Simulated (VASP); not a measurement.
## Ti2O3 (Tistarite): the relaxed cell at several levels

How close do the usual functionals, with and without dispersion, come to the cell of Ti2O3 (Tistarite)? The levels: LDA, PBEsol, r2SCAN, r2SCAN + rVV10, optB88-vdW, vdW-DF-cx, optB86b-vdW and r2SCAN + D4. The start is a cell from a database of measured crystal structures.

Program: VASP 6.6.1. Level of theory: LDA, no spin polarisation; plane waves and PAW (Ti_sv, O), in the first sound run; inputs show where later runs differ. Results are calculated unless marked as measured.

**What experiment says.**

For Ti2O3, corundum (bulk reference, 300 K), “Metallic ground states of undoped Ti2O3 films induced by elongated c-axis lattice constant” (2020, pmc:7747712) quotes earlier work: lattice constant c (c, bulk) 13.61 Å [literature value quoted for comparison].

Most raw output is cut from this account.

The database entry behind the starting cell differs from later determinations by our own check (about 0.2 % off), so it need not match the best structure at ambient conditions.

### Step 1. The starting structure

Before any relaxation, the start is as follows. Symmetry: R-3c, No. 167, trigonal system. The conventional cell has a = 5.149 Å, b = 5.149 Å, c = 13.642 Å, α = 90.00°, β = 90.00°, γ = 120.00°. Ti has 6 O at 2.01 to 2.08 Å nearest. Nearest to O lie 4 Ti at 2.01 to 2.08 Å. Farther neighbours and most contacts between anions are not listed.

### Step 2. Relaxation with LDA

Properties are meant for the cell that this level of theory prefers, so cell and atoms are relaxed first (ISIF = 3) until forces and stress are small; EDIFFG sets the threshold. LDA, the lowest rung, knows the local density alone.

INCAR reads:

```
SYSTEM = Ti2O3
PREC = Accurate
ENCUT = 560
EDIFF = 1E-06
NELM = 100
ISMEAR = -1
SIGMA = 0.05
LREAL = .FALSE.
ALGO = Normal
GGA = CA
NBANDS = 52
LASPH = .TRUE.
LORBIT = 11
LWAVE = .FALSE.
LCHARG = .FALSE.
KPAR = 8
IBRION = 2
NSW = 60
ISIF = 3
EDIFFG = -0.01
```

POSCAR reads:

```
Ti2O3
1.0
    2.5745000000      1.4863882680      4.5473333333
   -2.5745000000      1.4863882680      4.5473333333
    0.0000000000     -2.9727765361      4.5473333333
Ti O
4 6
Direct
    0.3450000000      0.3450000000      0.3450000000
    0.1550000000      0.1550000000      0.1550000000
    0.6550000000      0.6550000000      0.6550000000
    0.8450000000      0.8450000000      0.8450000000
    0.5670000000      0.9330000000      0.2500000000
    0.2500000000      0.5670000000      0.9330000000
    0.9330000000      0.2500000000      0.5670000000
    0.4330000000      0.0670000000      0.7500000000
    0.7500000000      0.4330000000      0.0670000000
    0.0670000000      0.7500000000      0.4330000000
```

KPOINTS reads:

```
Automatic mesh
0
Gamma
5 5 5
0 0 0
```

PAW data sets: Ti_sv and O (PBE family, release 64).

Run with:

```bash
> mpirun -np 8 vasp_std
```

Run time: 3 min. Hardware: 8 MPI ranks of AMD EPYC 7R43, shared host; peak memory 2.3 GiB.

This run has no spin polarisation, although Ti can carry a moment. The k-mesh is coarse for a metal. The PAW data sets were made with PBE, though LDA sets exist; this is a small mismatch. The run keeps the 12 symmetry operations of its start, so it cannot find a distortion of lower symmetry.

Step by step:

| step | energy less that of the first step (eV) | largest force (eV/Å) | pressure (GPa) | volume (Å³) |
| --- | --- | --- | --- | --- |
| 1 | 0.0000 | 0.3513 | -11.77 | 104.41 |
| 2 | 0.0674 | 0.2961 | 18.74 | 93.22 |
| 3 | -0.2407 | 0.1561 | 0.83 | 98.95 |
| 4 | -0.2407 | 0.1580 | 1.11 | 98.84 |
| 5 | -0.2764 | 0.1202 | 0.64 | 99.09 |
| 6 | -0.2855 | 0.1047 | 0.22 | 99.31 |
| 7 | -0.2856 | 0.0953 | 0.23 | 99.29 |
| 8 | -0.2882 | 0.0142 | -0.18 | 99.53 |
| 9 | -0.2882 | 0.0106 | -0.21 | 99.54 |
| 10 | -0.2882 | 0.0167 | 0.25 | 99.36 |
| 11 | -0.2883 | 0.0096 | 0.02 | 99.46 |

| conventional cell, symmetrised | before | after | change |
| --- | --- | --- | --- |
| a (Å) | 5.149 | 4.997 | -2.9 % |
| b (Å) | 5.149 | 4.997 | -2.9 % |
| c (Å) | 13.642 | 13.795 | +1.1 % |
| volume (Å³/atom) | 10.44 | 9.95 | -4.7 % |

The atoms that moved most (Å, as changes of fractional coordinates times the final cell):

| atom | dx | dy | dz | length |
| --- | --- | --- | --- | --- |
| O8 | 0.027 | 0.000 | 0.000 | 0.027 |
| O5 | -0.027 | 0.000 | 0.000 | 0.027 |
| O10 | -0.014 | -0.024 | 0.000 | 0.027 |
| O9 | -0.014 | 0.024 | 0.000 | 0.027 |
| O7 | 0.014 | 0.024 | 0.000 | 0.027 |
| O6 | 0.014 | -0.024 | 0.000 | 0.027 |
| Ti3 | 0.000 | 0.000 | -0.011 | 0.011 |
| Ti4 | 0.000 | 0.000 | 0.011 | 0.011 |

The relaxed structure:

```cif
data_structure
_symmetry_space_group_name_H-M 'P 1'
_symmetry_Int_Tables_number 1
_cell_length_a 5.4286
_cell_length_b 5.4286
_cell_length_c 5.4286
_cell_angle_alpha 54.811
_cell_angle_beta 54.811
_cell_angle_gamma 54.811
_cell_volume 99.46
loop_
_atom_site_label
_atom_site_type_symbol
_atom_site_fract_x
_atom_site_fract_y
_atom_site_fract_z
_atom_site_occupancy
Ti1 Ti 0.34577 0.34577 0.34577 1
Ti2 Ti 0.15423 0.15423 0.15423 1
Ti3 Ti 0.65423 0.65423 0.65423 1
Ti4 Ti 0.84577 0.84577 0.84577 1
O5 O 0.56155 0.93845 0.25000 1
O6 O 0.25000 0.56155 0.93845 1
O7 O 0.93845 0.25000 0.56155 1
O8 O 0.43845 0.06155 0.75000 1
O9 O 0.75000 0.43845 0.06155 1
O10 O 0.06155 0.75000 0.43845 1
```

This step gave:

| Quantity | Value |
| --- | --- |
| electrons | 84 |
| bands | 52 |
| irreducible k points | 19 |
| symmetry operations | 12 |
| free energy (TOTEN) | -99.5332 eV |
| energy at zero smearing | -99.5160 eV |
| Fermi energy | 8.971 eV |
| pressure | 0.01599 GPa |
| metallic | yes |
| SCF cycles over all ionic steps | 93 |

It ends with a largest force of 0.010 eV/Å and a pressure of 0.02 GPa. The volume lies -4.7 % from that of the database's start, which holds the thermal and zero-point expansion of its experiment. LDA is known to overbind. The conventional cell has a = 4.997 and c = 13.795 Å.

### Step 3. Relaxation with PBEsol

This step: PBEsol, no spin polarisation; plane waves and PAW (Ti_sv, O) (VASP 6.6.1).

PBEsol restores the gradient expansion of exchange and is tuned for the cells of solids.

INCAR: that of step 2 with these lines changed.

```diff
@@ -9,3 +9,3 @@
 ALGO = Normal
-GGA = CA
+GGA = PS
 NBANDS = 52
```

POSCAR is that of step 2.

KPOINTS is that of step 2.

Run with:

```bash
> mpirun -np 8 vasp_std
```

Elapsed: 2.3 min, on 8 MPI ranks; peak memory 2.6 GiB.

The PAW data sets were made with PBE, which is usual practice but a small mismatch for other functionals.

The steps of the relaxation:

| step | energy less that of the first step (eV) | largest force (eV/Å) | pressure (GPa) | volume (Å³) |
| --- | --- | --- | --- | --- |
| 1 | 0.0000 | 0.2819 | -5.88 | 104.41 |
| 2 | -0.0345 | 0.1323 | 7.96 | 98.71 |
| 3 | -0.0865 | 0.1414 | 1.53 | 101.14 |
| 4 | -0.1191 | 0.0962 | 0.65 | 101.59 |
| 5 | -0.1263 | 0.0698 | -0.02 | 101.93 |
| 6 | -0.1263 | 0.0641 | 0.03 | 101.90 |
| 7 | -0.1275 | 0.0094 | 0.07 | 101.95 |

| conventional cell, symmetrised | before | after | change |
| --- | --- | --- | --- |
| a (Å) | 5.149 | 5.041 | -2.1 % |
| b (Å) | 5.149 | 5.041 | -2.1 % |
| c (Å) | 13.642 | 13.900 | +1.9 % |
| volume (Å³/atom) | 10.44 | 10.20 | -2.4 % |

The atoms that moved most (Å, as changes of fractional coordinates times the final cell):

| atom | dx | dy | dz | length |
| --- | --- | --- | --- | --- |
| O8 | 0.025 | 0.000 | 0.000 | 0.025 |
| O5 | -0.025 | 0.000 | 0.000 | 0.025 |
| O7 | 0.013 | 0.022 | 0.000 | 0.025 |
| O6 | 0.013 | -0.022 | 0.000 | 0.025 |
| O10 | -0.013 | -0.022 | 0.000 | 0.025 |
| O9 | -0.013 | 0.022 | 0.000 | 0.025 |
| Ti3 | 0.000 | 0.000 | -0.008 | 0.008 |
| Ti4 | 0.000 | 0.000 | 0.008 | 0.008 |

Final coordinates:

```
Ti O
1.0
     2.52027    1.45508    4.63348
    -2.52027    1.45508    4.63348
     0.00000   -2.91016    4.63348
Ti O
4 6
Direct
  0.34558 0.34558 0.34558
  0.15442 0.15442 0.15442
  0.65442 0.65442 0.65442
  0.84558 0.84558 0.84558
  0.56199 0.93801 0.25000
  0.25000 0.56199 0.93801
  0.93801 0.25000 0.56199
  0.43801 0.06199 0.75000
  0.75000 0.43801 0.06199
  0.06199 0.75000 0.43801
```

Numbers from this step:

| Quantity | Value |
| --- | --- |
| free energy (TOTEN) | -94.6024 eV |
| energy at zero smearing | -94.5850 eV |
| Fermi energy | 8.925 eV |
| pressure | 0.06701 GPa |
| SCF cycles over all ionic steps | 63 |

It ends at 10.20 Å³/atom, -2.4 % from the start, with 0.07 GPa left. The conventional cell has a = 5.041 and c = 13.900 Å.

### Step 4. Relaxation with r2SCAN

This step: r2SCAN, no spin polarisation; plane waves and PAW (Ti_sv, O) (VASP 6.6.1).

r2SCAN adds the kinetic-energy density, costs more than a GGA and is run with LASPH.

INCAR: that of step 3 with these lines changed.

```diff
@@ -9,5 +9,5 @@
 ALGO = Normal
-GGA = PS
+METAGGA = R2SCAN
+LASPH = .TRUE.
 NBANDS = 52
-LASPH = .TRUE.
 LORBIT = 11
```

POSCAR is that of step 3.

KPOINTS is that of step 3.

Run with:

```bash
> mpirun -np 8 vasp_std
```

It took 9.6 min on 8 MPI ranks; peak memory 2.6 GiB; 74 min of CPU time.

The steps of the relaxation:

| step | energy less that of the first step (eV) | largest force (eV/Å) | pressure (GPa) | volume (Å³) |
| --- | --- | --- | --- | --- |
| 1 | 0.0000 | 0.1784 | -2.04 | 104.41 |
| 2 | -0.0096 | 0.0157 | 2.92 | 102.41 |
| 3 | -0.0151 | 0.0764 | 1.01 | 103.15 |
| 4 | -0.0242 | 0.0110 | 0.42 | 103.52 |
| 5 | -0.0257 | 0.0374 | -0.04 | 103.77 |
| 6 | -0.0258 | 0.0345 | -0.01 | 103.75 |
| 7 | -0.0262 | 0.0107 | -0.09 | 103.76 |
| 8 | -0.0262 | 0.0081 | -0.14 | 103.76 |
| 9 | -0.0263 | 0.0045 | -0.12 | 103.76 |

| conventional cell, symmetrised | before | after | change |
| --- | --- | --- | --- |
| a (Å) | 5.149 | 5.102 | -0.9 % |
| b (Å) | 5.149 | 5.102 | -0.9 % |
| c (Å) | 13.642 | 13.808 | +1.2 % |
| volume (Å³/atom) | 10.44 | 10.38 | -0.6 % |

The atoms that moved most (Å, as changes of fractional coordinates times the final cell):

| atom | dx | dy | dz | length |
| --- | --- | --- | --- | --- |
| O10 | -0.006 | -0.011 | 0.000 | 0.013 |
| O9 | -0.006 | 0.011 | 0.000 | 0.013 |
| O7 | 0.006 | 0.011 | 0.000 | 0.013 |
| O6 | 0.006 | -0.011 | 0.000 | 0.013 |
| O8 | 0.013 | 0.000 | 0.000 | 0.013 |
| O5 | -0.013 | 0.000 | 0.000 | 0.013 |
| Ti4 | 0.000 | 0.000 | -0.008 | 0.008 |
| Ti3 | 0.000 | 0.000 | 0.008 | 0.008 |

The relaxed structure:

```cif
data_structure
_symmetry_space_group_name_H-M 'P 1'
_symmetry_Int_Tables_number 1
_cell_length_a 5.4645
_cell_length_b 5.4645
_cell_length_c 5.4645
_cell_angle_alpha 55.658
_cell_angle_beta 55.658
_cell_angle_gamma 55.658
_cell_volume 103.76
loop_
_atom_site_label
_atom_site_type_symbol
_atom_site_fract_x
_atom_site_fract_y
_atom_site_fract_z
_atom_site_occupancy
Ti1 Ti 0.34446 0.34446 0.34446 1
Ti2 Ti 0.15554 0.15554 0.15554 1
Ti3 Ti 0.65554 0.65554 0.65554 1
Ti4 Ti 0.84446 0.84446 0.84446 1
O5 O 0.56448 0.93552 0.25000 1
O6 O 0.25000 0.56448 0.93552 1
O7 O 0.93552 0.25000 0.56448 1
O8 O 0.43552 0.06448 0.75000 1
O9 O 0.75000 0.43552 0.06448 1
O10 O 0.06448 0.75000 0.43552 1
```

It ends at 10.38 Å³/atom, -0.6 % from the start, with -0.12 GPa left. The conventional cell has a = 5.102 and c = 13.808 Å.

### Step 5. Relaxation with r2SCAN + rVV10

This step: r2SCAN with rVV10, no spin polarisation; plane waves and PAW (Ti_sv, O) (VASP 6.6.1).

LUSE_VDW switches on a nonlocal correlation term for dispersion.

INCAR: that of step 4 with these lines changed.

```diff
@@ -10,2 +10,6 @@
 METAGGA = R2SCAN
+LUSE_VDW = .TRUE.
+IVDW_NL = 2
+BPARAM = 11.95
+CPARAM = 0.0093
 LASPH = .TRUE.
```

POSCAR is that of step 4.

KPOINTS is that of step 4.

Run with:

```bash
> mpirun -np 8 vasp_std
```

Run time: 13 min. Hardware: 8 MPI ranks; peak memory 4.7 GiB; 1.7 h of CPU time.

Relaxation path:

| step | energy less that of the first step (eV) | largest force (eV/Å) | pressure (GPa) | volume (Å³) |
| --- | --- | --- | --- | --- |
| 1 | 0.0000 | 0.1748 | -3.51 | 104.41 |
| 2 | 0.0001 | 0.0644 | 4.98 | 100.99 |
| 3 | -0.0247 | 0.0781 | 0.60 | 102.68 |
| 4 | -0.0323 | 0.0311 | 0.33 | 102.86 |
| 5 | -0.0354 | 0.0280 | 0.01 | 103.07 |
| 6 | -0.0357 | 0.0051 | -0.10 | 103.08 |

| conventional cell, symmetrised | before | after | change |
| --- | --- | --- | --- |
| a (Å) | 5.149 | 5.091 | -1.1 % |
| b (Å) | 5.149 | 5.091 | -1.1 % |
| c (Å) | 13.642 | 13.779 | +1.0 % |
| volume (Å³/atom) | 10.44 | 10.31 | -1.3 % |

The atoms that moved most (Å, as changes of fractional coordinates times the final cell):

| atom | dx | dy | dz | length |
| --- | --- | --- | --- | --- |
| O8 | 0.012 | 0.000 | 0.000 | 0.012 |
| O5 | -0.012 | 0.000 | 0.000 | 0.012 |
| O7 | 0.006 | 0.011 | 0.000 | 0.012 |
| O6 | 0.006 | -0.011 | 0.000 | 0.012 |
| O10 | -0.006 | -0.011 | 0.000 | 0.012 |
| O9 | -0.006 | 0.011 | 0.000 | 0.012 |

Final coordinates:

```
Ti O
1.0
     2.54541    1.46960    4.59290
    -2.54541    1.46960    4.59290
     0.00000   -2.93919    4.59290
Ti O
4 6
Cartesian
  0.0000 0.0000 4.7489
  0.0000 0.0000 2.1404
  0.0000 0.0000 9.0298
  0.0000 0.0000 11.6383
  -0.9438 1.4696 8.0376
  -0.8008 -1.5522 8.0376
  1.7446 0.0826 8.0376
  0.9438 -1.4696 5.7411
  0.8008 1.5522 5.7411
  -1.7446 -0.0826 5.7411
```

It ends at 10.31 Å³/atom, -1.3 % from the start, with -0.10 GPa left. The conventional cell has a = 5.091 and c = 13.779 Å. Against plain r2SCAN, the dispersion term moves a by -0.2 % and c by -0.2 %.

### Step 6. Relaxation with optB88-vdW

This step: optB88-vdW, no spin polarisation; plane waves and PAW (Ti_sv, O) (VASP 6.6.1).

optB88-vdW pairs nonlocal correlation with a B88-type exchange refitted to the binding of molecular dimers.

INCAR: that of step 5 with these lines changed.

```diff
@@ -9,7 +9,7 @@
 ALGO = Normal
-METAGGA = R2SCAN
+GGA = BO
+AGGAC = 0
 LUSE_VDW = .TRUE.
-IVDW_NL = 2
-BPARAM = 11.95
-CPARAM = 0.0093
+PARAM1 = 0.1833333333
+PARAM2 = 0.22
 LASPH = .TRUE.
```

POSCAR is that of step 5.

KPOINTS is that of step 5.

Run with:

```bash
> mpirun -np 8 vasp_std
```

Elapsed: 9.8 min, on 8 MPI ranks; peak memory 5.6 GiB.

It ends at 10.46 Å³/atom, +0.2 % from the start, with -0.03 GPa left. The conventional cell has a = 5.095 and c = 13.965 Å.

### Step 7. Relaxation with vdW-DF-cx

This step: vdW-DF-cx, no spin polarisation; plane waves and PAW (Ti_sv, O) (VASP 6.6.1).

vdW-DF-cx takes its exchange from the same plasmon model as its correlation.

INCAR: that of step 6 with these lines changed.

```diff
@@ -9,7 +9,5 @@
 ALGO = Normal
-GGA = BO
+GGA = CX
 AGGAC = 0
 LUSE_VDW = .TRUE.
-PARAM1 = 0.1833333333
-PARAM2 = 0.22
 LASPH = .TRUE.
```

POSCAR is that of step 6.

KPOINTS is that of step 6.

Run with:

```bash
> mpirun -np 8 vasp_std
```

Elapsed: 8.9 min, on 8 MPI ranks; peak memory 5.4 GiB.

It ends at 10.27 Å³/atom, -1.7 % from the start, with 0.05 GPa left. The conventional cell has a = 5.059 and c = 13.900 Å.

### Step 8. Relaxation with optB86b-vdW

This step: optB86b-vdW, no spin polarisation; plane waves and PAW (Ti_sv, O) (VASP 6.6.1).

optB86b-vdW pairs nonlocal correlation with a less repulsive exchange of B86b form.

INCAR: that of step 7 with these lines changed.

```diff
@@ -9,5 +9,7 @@
 ALGO = Normal
-GGA = CX
+GGA = MK
 AGGAC = 0
 LUSE_VDW = .TRUE.
+PARAM1 = 0.1234
+PARAM2 = 1
 LASPH = .TRUE.
```

POSCAR is that of step 7.

KPOINTS is that of step 7.

Run with:

```bash
> mpirun -np 8 vasp_std
```

Run time: 7.3 min. Hardware: 8 MPI ranks; peak memory 5.5 GiB.

It ends at 10.36 Å³/atom, -0.7 % from the start, with -0.03 GPa left. The conventional cell has a = 5.076 and c = 13.933 Å.

### Step 9. Relaxation with r2SCAN + D4

This step: r2SCAN with D4, no spin polarisation; plane waves and PAW (Ti_sv, O) (VASP 6.6.1).

A dispersion term adds the long-range attraction that semilocal functionals lack. D4 lets the coefficients depend on atomic charges too.

INCAR: that of step 8 with these lines changed.

```diff
@@ -9,7 +9,8 @@
 ALGO = Normal
-GGA = MK
-AGGAC = 0
-LUSE_VDW = .TRUE.
-PARAM1 = 0.1234
-PARAM2 = 1
+METAGGA = R2SCAN
+IVDW = 13
+VDW_S6 = 1
+VDW_S8 = 0.6018749
+VDW_A1 = 0.51559235
+VDW_A2 = 5.77342911
 LASPH = .TRUE.
```

POSCAR is that of step 8.

KPOINTS is that of step 8.

Run with:

```bash
> mpirun -np 8 vasp_std
```

Wall time 8.6 min (8 MPI ranks); peak memory 2.6 GiB.

It ends at 10.30 Å³/atom, -1.3 % from the start, with -0.09 GPa left. The conventional cell has a = 5.090 and c = 13.779 Å. Against plain r2SCAN, the dispersion term moves a by -0.2 % and c by -0.2 %.

### Step 10. The cells as a table

This step: relaxed cells at several levels; plane waves and PAW (VASP 6.6.1).

No new run; the numbers come from the runs before.

Lengths are those of the conventional cell; cost is the wall time of each run, as given at its step, times its ranks, without the set-up around it. Results by level, by row:

| level | volume (Å³/atom) | change from the start (%) | a (Å) | c (Å) | cost (core minutes) |
| --- | --- | --- | --- | --- | --- |
| LDA | 9.95 | -4.7 | 4.997 | 13.79 | 24.3 |
| PBEsol | 10.2 | -2.4 | 5.041 | 13.9 | 18.7 |
| r2SCAN | 10.38 | -0.6 | 5.102 | 13.81 | 76.7 |
| r2SCAN + rVV10 | 10.31 | -1.3 | 5.091 | 13.78 | 107 |
| optB88-vdW | 10.46 | 0.2 | 5.095 | 13.96 | 78.5 |
| vdW-DF-cx | 10.27 | -1.7 | 5.059 | 13.9 | 71.5 |
| optB86b-vdW | 10.36 | -0.7 | 5.076 | 13.93 | 58.1 |
| r2SCAN + D4 | 10.3 | -1.3 | 5.09 | 13.78 | 68.4 |

### Step 11. Outcome

* volume, LDA: 9.946 Å³/atom
* volume, PBEsol: 10.20 Å³/atom
* volume, r2SCAN: 10.38 Å³/atom
* volume, r2SCAN + rVV10: 10.31 Å³/atom
* volume, optB88-vdW: 10.46 Å³/atom
* volume, vdW-DF-cx: 10.27 Å³/atom
* volume, optB86b-vdW: 10.36 Å³/atom
* volume, r2SCAN + D4: 10.30 Å³/atom

**Reading.** For Ti2O3 (Tistarite) the levels give volumes between 9.946 Å³/atom (LDA) and 10.46 Å³/atom (optB88-vdW), a spread of 5.2 %, while the cost of the finished runs spans a factor of 5.8. Only c has a measured value here, so the levels are not ranked on the whole cell. The costs hold the number of ionic steps as well as the price of the functional. The closing table has room for seven levels; optB86b-vdW stands in the table of levels alone. Adding rVV10 to r2SCAN changes the volume by -0.7 % (a by -0.2 % and c by -0.2 %). Adding D4 to r2SCAN changes the volume by -0.7 % (a by -0.2 % and c by -0.2 %). Within 0.02 Å all end in space group R-3c; the runs can't lower the symmetry of the start. The k-sampling is coarse for a metal, so the Fermi level, pressures and the shape of the cell carry errors. Magnetism was not tested. Each is a single relaxation on the plane waves of the start cell, so larger changes of volume carry a basis-set error that was not tested here.

Calculation against experiment:

```
              quantity  measured              LDA           PBEsol           r2SCAN   r2SCAN + rVV10       optB88-vdW        vdW-DF-cx      r2SCAN + D4
lattice constant c (Å)     13.61  13.795 (+1.4 %)  13.900 (+2.1 %)  13.808 (+1.5 %)  13.779 (+1.2 %)  13.965 (+2.6 %)  13.900 (+2.1 %)  13.779 (+1.2 %)
```

Measured values from pmc:7747712 (2020).

How well it matches: For the lattice constant c, of the levels listed nearest comes r2SCAN + D4 (+1.2 %, fair agreement) and farthest optB88-vdW (+2.6 %, a clear miss). The grades are ours: good and fair within 0.8 and 2 % for the lattice constant c. For lattice constants the calculation has a static lattice, without zero-point motion or thermal expansion (measured at up to 300 K). As a rule both would widen the computed cell, so the excess over experiment is if anything larger than shown.

[Lines on the potential files, build, host, timing and source positions are cut from VASP's logs without a mark.]

[Logs are printed without paths, hosts, clocks, repeated set-up lines and the standing remarks that a program may print on its own settings, such as how far it seeks lower states.]

[Hosts, paths, dates, database ids (printed as entryN), source tags and the programs' standing remarks are cut or masked in the printed files.]

[A measured line is paired with the nearest computed mode of its activity, which favours agreement.]

[In band tables of VASP the shares of atoms and orbitals are scaled to a sum of 1 inside the atoms' spheres.]
